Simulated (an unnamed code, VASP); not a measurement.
**Sb (Antimony): VASP beside the unnamed code**

One calculation is typed for both programs; each brings its own data sets. How far apart do they land? The cell is taken from a series of runs on this material, whose earlier steps may have relaxed, scaled, displaced or heated it; both programs get it as it stands.

Method: plane waves, with VASP 6.6.1 beside it; PBEsol, in the unnamed code.

## 1. Set-up

The structure is trigonal, space group R-3m (No. 166). Conventional cell: a = 4.308 Å, b = 4.308 Å, c = 11.274 Å, α = 90.00°, β = 90.00°, γ = 120.00°. Sb has 3 Sb at 2.93 Å nearest.

As a file:

```cif
data_structure
_symmetry_space_group_name_H-M 'P 1'
_symmetry_Int_Tables_number 1
_cell_length_a 4.5067
_cell_length_b 4.5067
_cell_length_c 4.5067
_cell_angle_alpha 57.110
_cell_angle_beta 57.110
_cell_angle_gamma 57.110
_cell_volume 60.41
loop_
_atom_site_label
_atom_site_type_symbol
_atom_site_fract_x
_atom_site_fract_y
_atom_site_fract_z
_atom_site_occupancy
Sb1 Sb 0.23536 0.23536 0.23536 1
Sb2 Sb 0.76464 0.76464 0.76464 1
```

## 2. VASP: zone-centre phonons, PBEsol

Second derivatives magnify differences that forces hide, and they need a tight electronic threshold.

Lines of VASP's logs that name or quote its potential files are left out.

Contents of INCAR:

```
SYSTEM = Sb
PREC = Accurate
ENCUT = 500
EDIFF = 1E-08
NELM = 120
ISMEAR = -1
SIGMA = 0.15
LREAL = .FALSE.
ALGO = Normal
GGA = PS
NBANDS = 11
LORBIT = 11
LWAVE = .FALSE.
LCHARG = .FALSE.
ISIF = 2
IBRION = 8
LASPH = .TRUE.
GGA_COMPAT = .FALSE.
KPAR = 2
```

Contents of POSCAR:

```
Sb
1.0
    2.1542000000      1.2437279499      3.7580000000
   -2.1542000000      1.2437279499      3.7580000000
    0.0000000000     -2.4874558998      3.7580000000
Sb
2
Direct
    0.2353574927      0.2353574927      0.2353574927
    0.7646425073      0.7646425073      0.7646425073
```

Contents of KPOINTS:

```
Automatic mesh
0
Gamma
12 12 12
0 0 0
```

PAW data sets: Sb (PBE family, release 64).

The run is started by

```
$ mpirun -np 2 vasp_std
```

Numbers of over 12 decimals in the logs are rounded to 6 here.

Log:

```text
[banner, memory and clock lines left out]
running    2 mpi-ranks, on    1 nodes
 distrk:  each k-point on    1 cores,    2 groups
 distr:  one band on    1 cores,    1 groups

 POSCAR found type information on POSCAR Sb
 POSCAR found :  1 types and       2 ions
|                                                                             |
|               ----> ADVICE to this user running VASP <----                  |
|                                                                             |
|     You enforced a specific xc type in the INCAR file but a different       |
|     [... a line on the potential file left out ...]
|     I HOPE YOU KNOW WHAT YOU ARE DOING!                                     |
|                                                                             |

 LDA part: xc-table for (Slater+PW92), standard interpolation
 POSCAR, INCAR and KPOINTS ok, starting setup
 FFT: planning ... GRIDC
 FFT: planning ... GRID_SOFT
 FFT: planning ... GRID
 WAVECAR not read
 entering main loop
       N       E                     dE             d eps       ncg     rms          rms(c)
DAV:   1     0.336408763872E+02    0.33641E+02   -0.35693E+03  4158   0.696E+02
DAV:   2    -0.729812528181E+01   -0.40939E+02   -0.39809E+02  5503   0.111E+02
DAV:   3    -0.912542487121E+01   -0.18273E+01   -0.18043E+01  5087   0.264E+01
DAV:   4    -0.914195105931E+01   -0.16526E-01   -0.16518E-01  4668   0.294E+00
DAV:   5    -0.914214206554E+01   -0.19101E-03   -0.19101E-03  4867   0.357E-01    0.284E+00
DAV:   6    -0.913336085646E+01    0.87812E-02   -0.19382E-03  4695   0.277E-01    0.170E+00
DAV:   7    -0.912784230544E+01    0.55186E-02   -0.49250E-03  4611   0.429E-01    0.579E-02
DAV:   8    -0.912788042843E+01   -0.38123E-04   -0.10309E-04  4743   0.733E-02    0.160E-02
DAV:   9    -0.912788752321E+01   -0.70948E-05   -0.11571E-05  4692   0.217E-02    0.431E-03
DAV:  10    -0.912788712859E+01    0.39461E-06   -0.12001E-06  4751   0.631E-03    0.110E-03
DAV:  11    -0.912788725922E+01   -0.13063E-06   -0.13429E-07  4737   0.222E-03    0.459E-04
DAV:  12    -0.912788729056E+01   -0.31341E-07   -0.14296E-08  3730   0.687E-04    0.943E-05
DAV:  13    -0.912788729800E+01   -0.74442E-08   -0.12786E-09  2400   0.257E-04
   1 F= -.91278873E+01 E0= -.91091540E+01  d E =-.374667E-01
 Linear response reoptimize wavefunctions to high precision
DAV:   1    -0.912788730077E+01   -0.27628E-08   -0.12457E-10  2742   0.912E-05
DAV:   2    -0.912788730079E+01   -0.18929E-10   -0.19257E-11  2298   0.376E-05
 Linear response DOF=           2
 Linear response progress:
  Degree of freedom:   1/  2
       N       E                     dE             d eps       ncg     rms          rms(c)
RMM:   1    -0.249323928460E-01   -0.24932E-01    0.25122E-02 38518   0.117E+00
RMM:   2    -0.246642735373E-01    0.26812E-03   -0.15268E-03 30157   0.235E-01    0.471E-02
RMM:   3    -0.246615401927E-01    0.27333E-05   -0.30477E-05 31816   0.386E-02    0.281E-02
RMM:   4    -0.247047378657E-01   -0.43198E-04   -0.11194E-05 31878   0.201E-02    0.223E-03
RMM:   5    -0.247136373220E-01   -0.88995E-05   -0.70548E-07 32539   0.355E-03    0.929E-04
RMM:   6    -0.247159375553E-01   -0.23002E-05   -0.10926E-07 31871   0.909E-04    0.295E-04
RMM:   7    -0.247151196844E-01    0.81787E-06    0.15902E-09 33043   0.223E-04    0.681E-05
RMM:   8    -0.247150510512E-01    0.68633E-07   -0.57106E-08 33447   0.545E-05    0.125E-05
RMM:   9    -0.247150337495E-01    0.17302E-07   -0.13384E-08 33596   0.165E-05    0.130E-06
RMM:  10    -0.247150273231E-01    0.64265E-08   -0.48610E-09 32007   0.546E-06    0.764E-07
 first order change of Fermi-energy  -0.13906E-04
 force on displaced ion       1 direction 1 :  -2.066  -0.000   0.000
 Linear response progress:
  Degree of freedom:   2/  2
       N       E                     dE             d eps       ncg     rms          rms(c)
RMM:   1    -0.261987841056E-01   -0.26199E-01    0.20314E-02  8099   0.118E+00
RMM:   2    -0.251988562306E-01    0.99993E-03   -0.15294E-03  6486   0.241E-01    0.479E-02
RMM:   3    -0.251038962180E-01    0.94960E-04   -0.42205E-05  6915   0.423E-02    0.291E-02
RMM:   4    -0.250428598867E-01    0.61036E-04   -0.27727E-05  6729   0.257E-02    0.719E-03
RMM:   5    -0.250561645072E-01   -0.13305E-04   -0.79498E-07  6992   0.525E-03    0.251E-03
RMM:   6    -0.250586559831E-01   -0.24915E-05   -0.45312E-08  7012   0.104E-03    0.780E-04
RMM:   7    -0.250574888504E-01    0.11671E-05    0.60264E-09  7091   0.322E-04    0.200E-04
RMM:   8    -0.250575191774E-01   -0.30327E-07    0.21375E-09  7192   0.606E-05    0.279E-05
RMM:   9    -0.250575252624E-01   -0.60850E-08   -0.11280E-10  7222   0.205E-05    0.148E-05
 first order change of Fermi-energy  -0.86843E+00
 force on displaced ion       1 direction 3 :   0.000   0.000  -4.058
 Linear response finished
```

From OUTCAR (step 2):

```text
ion  position               nearest neighbor table
   1  0.235  0.235  0.235-   2 2.93   2 2.93   2 2.93   2 3.33   2 3.33   2 3.33
   2  0.765  0.765  0.765-   1 2.93   1 2.93   1 2.93   1 3.33   1 3.33   1 3.33

  LATTYP: Found a trigonal (rhomboedric) cell.
 ALAT       =     4.5066618304
 COS(alpha) =     0.5430253624

 Subroutine GETGRP returns: Found 12 space group operations
 (whereof 12 operations were pure point group operations)

The static configuration has the point symmetry D_3d.

 Found    189 irreducible k-points:

   k-points           NKPTS =    189   k-points in BZ     NKDIM =    189   number of bands    NBANDS=     11

   dimension x,y,z NGX =    36 NGY =   36 NGZ =   36
   dimension x,y,z NGXF=    72 NGYF=   72 NGZF=   72

   ENCUT  =  500.0 eV  36.75 Ry    6.06 a.u.   8.22  8.22  8.22*2*pi/ulx,y,z

   NELECT =      10.0000    total number of electrons

 k-points in reciprocal lattice and weights: Automatic mesh
   0.00000000  0.00000000  0.00000000       0.001
   0.08333333 -0.00000000 -0.00000000       0.003
   0.16666667 -0.00000000 -0.00000000       0.003
   0.25000000 -0.00000000  0.00000000       0.003
   0.33333333 -0.00000000 -0.00000000       0.003
   0.41666667 -0.00000000 -0.00000000       0.003
   0.50000000 -0.00000000  0.00000000       0.002
   0.08333333  0.08333333 -0.00000000       0.003
   0.16666667  0.08333333  0.00000000       0.007
[...]
-0.41666667  0.50000000  0.41666667       0.003
   0.50000000  0.50000000  0.50000000       0.001

 average (electrostatic) potential at core
       1 -85.6963       2 -85.6963

  Total       -0.0731281     -0.0731281     -0.2729654      0.0000000     -0.0000000      0.0000000
  in kB       -1.9394368     -1.9394368     -7.2393350      0.0000000     -0.0000000      0.0000000
  external PRESSURE =      -3.7060695 kB  Pullay stress =       0.0000000 kB

  energy-cutoff  :      500.00
  volume of cell :       60.41
      direct lattice vectors                 reciprocal lattice vectors
     2.154200000  1.243727950  3.758000000     0.232104726  0.134005726  0.088699663
    -2.154200000  1.243727950  3.758000000    -0.232104726  0.134005726  0.088699663
     0.000000000 -2.487455900  3.758000000     0.000000000 -0.268011452  0.088699663

 POSITION                                       TOTAL-FORCE (eV/Angst)
 -----------------------------------------------------------------------------------
      0.00000      0.00000      2.65342         0.000000      0.000000      0.049359
      0.00000      0.00000      8.62058         0.000000     -0.000000     -0.049359
 -----------------------------------------------------------------------------------
    total drift:                               -0.000000     -0.000000      0.000000

 Eigenvectors and eigenvalues of the dynamical matrix
 ----------------------------------------------------

   1 f  =    4.036253 THz    25.360526 2PiTHz  134.634910 cm-1    16.692594 meV
             X         Y         Z           dx          dy          dz
      0.000000  0.000000  2.653420     0.000000    0.000000   -0.707107
      0.000000  0.000000  8.620580    -0.000000    0.000000    0.707107

   2 f  =    2.880143 THz    18.096474 2PiTHz   96.071239 cm-1    11.911310 meV
             X         Y         Z           dx          dy          dz
      0.000000  0.000000  2.653420     0.000007   -0.707107   -0.000000
      0.000000  0.000000  8.620580    -0.000007    0.707107   -0.000000

   3 f  =    2.880143 THz    18.096474 2PiTHz   96.071239 cm-1    11.911310 meV
             X         Y         Z           dx          dy          dz
      0.000000  0.000000  2.653420     0.707107    0.000007    0.000000
      0.000000  0.000000  8.620580    -0.707107   -0.000007    0.000000

   4 f  =    0.000000 THz     0.000000 2PiTHz    0.000001 cm-1     0.000000 meV
             X         Y         Z           dx          dy          dz
      0.000000  0.000000  2.653420     0.123563    0.255086   -0.647814
      0.000000  0.000000  8.620580     0.123563    0.255086   -0.647814

   5 f/i=    0.000000 THz     0.000000 2PiTHz    0.000000 cm-1     0.000000 meV
             X         Y         Z           dx          dy          dz
      0.000000  0.000000  2.653420     0.190003    0.620608    0.280614
      0.000000  0.000000  8.620580     0.190003    0.620608    0.280614

   6 f/i=    0.000000 THz     0.000000 2PiTHz    0.000001 cm-1     0.000000 meV
             X         Y         Z           dx          dy          dz
      0.000000  0.000000  2.653420     0.669799   -0.223107    0.039905
      0.000000  0.000000  8.620580     0.669799   -0.223107    0.039905

 ELASTIC MODULI CONTR FROM IONIC RELAXATION (kBar)
 Direction    XX          YY          ZZ          XY          YZ          ZX
 --------------------------------------------------------------------------------
 XX        -172.5595    -96.9386   -176.2218     -0.0000     90.6943      0.0000
 YY         -96.9386   -172.5595   -176.2218      0.0000    -90.6943     -0.0000
 ZZ        -176.2218   -176.2218   -230.4590      0.0000      0.0000     -0.0000
 XY          -0.0000      0.0000      0.0000    -37.8104     -0.0000     86.9010
 YZ          90.6943    -90.6943      0.0000     -0.0000   -217.5447      0.0000
 ZX           0.0000     -0.0000     -0.0000     86.9010      0.0000   -199.7273
 --------------------------------------------------------------------------------
```

## 3. The unnamed code: zone-centre phonons, PBEsol

The unnamed code runs on its default PAW (the set named soft_2) files.

The same cell, functional, mesh and smearing now go to the unnamed code, which takes its cutoff from its data sets.

Contents of input.yaml:

```yaml
crystal:
  lattice:
    - [2.1542, 1.2437279499, 3.758]
    - [-2.1542, 1.2437279499, 3.758]
    - [0.0, -2.4874558998, 3.758]
  atoms:
    - { symbol: Sb, position: [0.2353574927, 0.2353574927, 0.2353574927] }
    - { symbol: Sb, position: [0.7646425073, 0.7646425073, 0.7646425073] }
kpoints:
  mp_grid: { grid: [12, 12, 12] }
hamiltonian:
  xc: pbesol
scf:
  occupations: { method: fermi_dirac, width: 0.15 }
output:
  eigenvalues: true
phonons:
  method: dfpt
```

The run is started by

```
$ dft run input.yaml --threads 8 --pin off --max-ram 14336MiB --backend cpu --events-out ev --progress --plain --runs-dir out
```

Log:

```text
Engine: dft, x86_64-unknown-linux-gnu
Pseudopotentials: kind: paw
Pseudopotential: Sb, paw, valence charge 15, recommended cutoff 420 eV (normal), Sb.paw
Functional definition: PBEsol
  exchange = pbesol_x
  correlation = pbesol_c
Crystal: 2 atoms, lattice volume = 60.411 Å³
Basis set: ecut = 420 eV, 1195 PW (Γ), exchange–correlation on 64×64×64 points (8 copies of the dense FFT grid, shifted against one another)
Bands: 19, of which v1, the nominal top of the filled ones, is band 15 counted from 1 (14 counted from 0)
Symmetry: 12 space group operations
k-points: 476 of 1728 (irreducible under 2 space group operations, time reversal used)
Non-local potential: Sb, projectors of the file, l = 0: 2, l = 1: 2, l = 2: 2, l = 3: 2
PAW form: soft (Blöchl's): semilocal exchange-correlation on the pseudo side does not see the compensation charge
PAW frozen core: Sb, regenerated for the run's functional, and the local potential with it (the file was generated under x = pbe(κ = 0.804, μ = 0.219515), c = pbe(β = 0.066725))
PAW one-centre angular grid: Sb, 590 points (default); XC on 64 Gauss nodes
Initial density: superposition of atomic densities (neutral atoms: chi_scale 0, normalization atom), corrected by the library's trained network
Initial wavefunctions: pseudopotential atomic-orbital guess
Functional: x = pbesol(κ = 0.804, μ = 0.123457), c = pbesol(β = 0.046)
SCF iter   1: F=—  HF=-12816.184657 eV  |F-HF|=—  |Δ(HF+E_count)|=         —  Δρ=2.44e-3  dr2=2.91e-3  ethr=1.77e-3  ⟨swp⟩=5.8  Hψ=44671  notcnv=0
preconditioner: auto → Kerker (q_TF=auto, 2.428 Å⁻¹)  [metal: Δε(μ)=0.071 eV  Ē_g=8.625 eV  σ=0.150 eV  W_gap=0.12  n_scr=14 (ndim 8)  ℏωp=15.1 eV  f_vac=0.002  D(μ)=0.43/eV (n_scr^D=0)]
SCF iter   2: F=—  HF=-12816.182141 eV  |F-HF|=—  |Δ(HF+E_count)|=   2.52e-3  Δρ=1.68e-3  dr2=1.16e-3  ethr=9.70e-6  ⟨swp⟩=2.7  Hψ=20421  notcnv=0
SCF iter   3: F=—  HF=-12816.181917 eV  |F-HF|=—  |Δ(HF+E_count)|=   2.24e-4  Δρ=8.13e-4  dr2=2.00e-4  ethr=3.87e-6  ⟨swp⟩=2.0  Hψ=16209  notcnv=0
SCF iter   4: F=—  HF=-12816.181761 eV  |F-HF|=—  |Δ(HF+E_count)|=   1.56e-4  Δρ=2.81e-4  dr2=3.28e-5  ethr=6.67e-7  ⟨swp⟩=2.0  Hψ=16145  notcnv=0
SCF iter   5: F=—  HF=-12816.181745 eV  |F-HF|=—  |Δ(HF+E_count)|=   1.63e-5  Δρ=5.41e-5  dr2=2.84e-6  ethr=1.09e-7  ⟨swp⟩=2.0  Hψ=16200  notcnv=0
SCF iter   6: F=—  HF=-12816.181744 eV  |F-HF|=—  |Δ(HF+E_count)|=   1.10e-6  Δρ=1.72e-5  dr2=3.26e-7  ethr=9.46e-9  ⟨swp⟩=3.0  Hψ=16505  notcnv=0
SCF iter   7: F=—  HF=-12816.181744 eV  |F-HF|=—  |Δ(HF+E_count)|=   5.57e-8  Δρ=1.42e-5  dr2=7.41e-8  ethr=1.09e-9  ⟨swp⟩=3.0  Hψ=16708  notcnv=0
SCF iter   8: F=—  HF=-12816.181744 eV  |F-HF|=—  |Δ(HF+E_count)|=   3.79e-8  Δρ=2.12e-6  dr2=2.55e-9  ethr=2.47e-10  ⟨swp⟩=2.0  Hψ=16186  notcnv=0
SCF iter   9: F=—  HF=-12816.181744 eV  |F-HF|=—  |Δ(HF+E_count)|=  8.20e-10  Δρ=2.97e-7  dr2=1.04e-10  ethr=8.48e-12  ⟨swp⟩=2.0  Hψ=16214  notcnv=0
SCF iter  10: F=-12816.181744 eV  HF=-12816.181744 eV  |F-HF|=1.82e-12  |Δ(HF+E_count)|=  1.09e-11  Δρ=7.23e-8  dr2=6.69e-12  ethr=1.00e-12  ⟨swp⟩=5.0  Hψ=39052  notcnv=0
the search or the solves at the SCF's close seem to have found levels that the self-consistency loop had missed (the run counts 1). By its estimate they hold under 1e-12 electrons; where the run keeps them, the occupations were computed again with them
SCF 1 converged in 10 iterations: F = -12816.181744 eV  dr2 = 6.69e-12
  greatest PAW one-centre occupation: 0.996 electrons in one spin orbital (limit 2), on the Sb atom at site 1 (counted from 0), in its partial waves of l = 2
DFPT response loops at Γ: preconditioner auto → Kerker (q_TF=auto, 2.428 Å⁻¹) (partly filled bands, converged f_vac=0.001); β = 1.00, the filter's whole step (`scf.mixing.beta` (0.50) is not read by the response loops under this deck's `scf.mixing.preconditioner`; to damp them name `kerker` or `kerker_dos`, under which they read `scf.mixing.beta`, and type it under 1.00, their step now; both keys bind the ground state too); Broyden in place of MSR1
SCF converged after 10 iterations
Free energy (F): -12816.181744 eV
Harris-Foulkes:  -12816.181744 eV  (|F-HF|=1.82e-12)
Internal energy: -12816.144623 eV  (E = F + TS)
E sigma→0 (E₀):  -12816.163184 eV
Entropy (-TS):   -0.037120 eV (-18.560 meV/atom)
Fermi energy:    9.828033 eV
--- Per-component energies (eV) ---
  E_band       = -341.538556
  E_kinetic    = 414.630283
  E_local      = -3190.423825  (includes V_loc(G=0)·N_el)
  E_nonlocal   = 728.042068
  E_hartree    = 1443.556543
  E_xc         = -274.966265
  E_vxc        = -193.221402  (∫ρ·V_xc dr)
  E_paw        = -8999.051451  (= ΣΔE_a)
  E_vpaw       = -987.678730  (= ΣTr[D̂ρ^β])
  E_aug_tail   = -0.000004  (compensation charges beyond the density's cutoff)
  E_ewald      = -2938.595687
  E_core_change = 0.663714  (= ΣΔE_core)
  E_smearing   = -0.037120  (= −TS)
  E_closure    = 0.000000  (closes the sum)
  Σ components = -12816.181744   (vs F -12816.181744, Δ=0.00e0)
--- Band table (eV; the first three rows and the last of 476) ---
  k-point 0: bands = [... 11 lower, 5.0570, 7.8058, 8.1848, 8.1848, 12.1613, 12.6582, 12.6582, 15.0039]
  k-point 1: bands = [... 11 lower, 4.7175, 7.8486, 8.1697, 8.2987, 12.1048, 12.4231, 12.4466, 14.6360]
  k-point 2: bands = [... 11 lower, 3.9105, 7.8838, 8.1363, 8.5732, 11.7755, 11.8781, 11.9200, 14.4685]
  k-point 475: bands = [... 11 lower, 0.7915, 8.7217, 8.7217, 9.5229, 9.9946, 9.9946, 10.9293, 16.9903]
--- Phonons (Γ-DFPT): 2 representative perturbations + reference, on 476 of 1728 k-points (Σ response iterations 6) ---
  k mesh reduced under 2 symmetry operations, with k and −k counted as one. Each operation leaves every solved perturbation unchanged. A smaller set is not used because it would not reduce the number of displacements times k-points to solve
  ASR residual: 2.273e-5 → 0.000e0 eV/Å²; symmetrization residual: 1.243e-5 eV/Å²
  ASR residual per site (eV/Å²): 2.27e-5 2.27e-5
  Γ frequencies (cm⁻¹): 0.00 0.00 0.00 92.88 92.88 131.93
  non-analytic LO–TO correction: not included (Born effective charges unavailable; polar crystals: no LO–TO splitting at Γ)
```

Wall time 11 s (8 threads of AMD EPYC 9R45 (Zen 5), shared host); peak memory 1.9 GiB.

In the SCF lines HF is the Harris–Foulkes energy and dr2 the Hartree energy of the density residual, in eV; the loop may stop once dr2 is under the threshold and the program's other checks hold. Hψ counts applications of the Hamiltonian.

## 4. Side by side

Known differences besides the potentials themselves: the data sets hold 30 valence electrons in the unnamed code (on its default PAW (the set named soft_2) files) and 10 in VASP; the cutoff is 420 eV in the unnamed code and 500 eV in VASP; the unnamed code makes its cores anew for this functional, VASP keeps those of its PBE data sets. Total energies have different zeros and are not compared.

Both answers:

```tsv
quantity	unnamed code	VASP	difference
optical mode 1 to 2 (cm⁻¹)	92.9	96.1	-3.32 %
optical mode 3 (cm⁻¹)	131.9	134.6	-2.01 %
```

Modes are paired by rising frequency, not by their patterns, so a pair may set unlike modes beside each other; they are those without the splitting of longitudinal modes.

## 5. Outcome

```yaml
r_m_s_difference_of_the_optical_zone_centre_modes_each_program_s_sorted_by_frequency_zone_centre_phonons_pbesol: 3.0 cm⁻¹
difference_in_optical_mode_1_to_2_zone_centre_phonons_pbesol: -3.3 %
```

What this shows: The r.m.s. difference of the optical zone-centre modes, each program's sorted by frequency is 3.0 cm⁻¹ (zone-centre phonons, PBEsol). The data sets hold unlike numbers of valence electrons (30 in the unnamed code and 10 in VASP), so part of the differences may come from the potentials. Among the rows given in per cent, the largest difference of the zone-centre phonons, PBEsol pair is in optical mode 1 to 2, -3.3 %. Such differences can come from data sets, numerical settings and the points named under the comparisons, not from the functional's error against experiment.

[Lines on the potential files, build, host, timing and source positions are cut from VASP's logs without a mark.]

[Logs are printed without paths, hosts, clocks, repeated set-up lines and the standing remarks that a program may print on its own settings, such as how far it seeks lower states.]

[Hosts, paths, dates, database ids (printed as entryN), source tags and the programs' standing remarks are cut or masked in the printed files.]

[VASP runs that did not converge can be left out without a line of their own.]
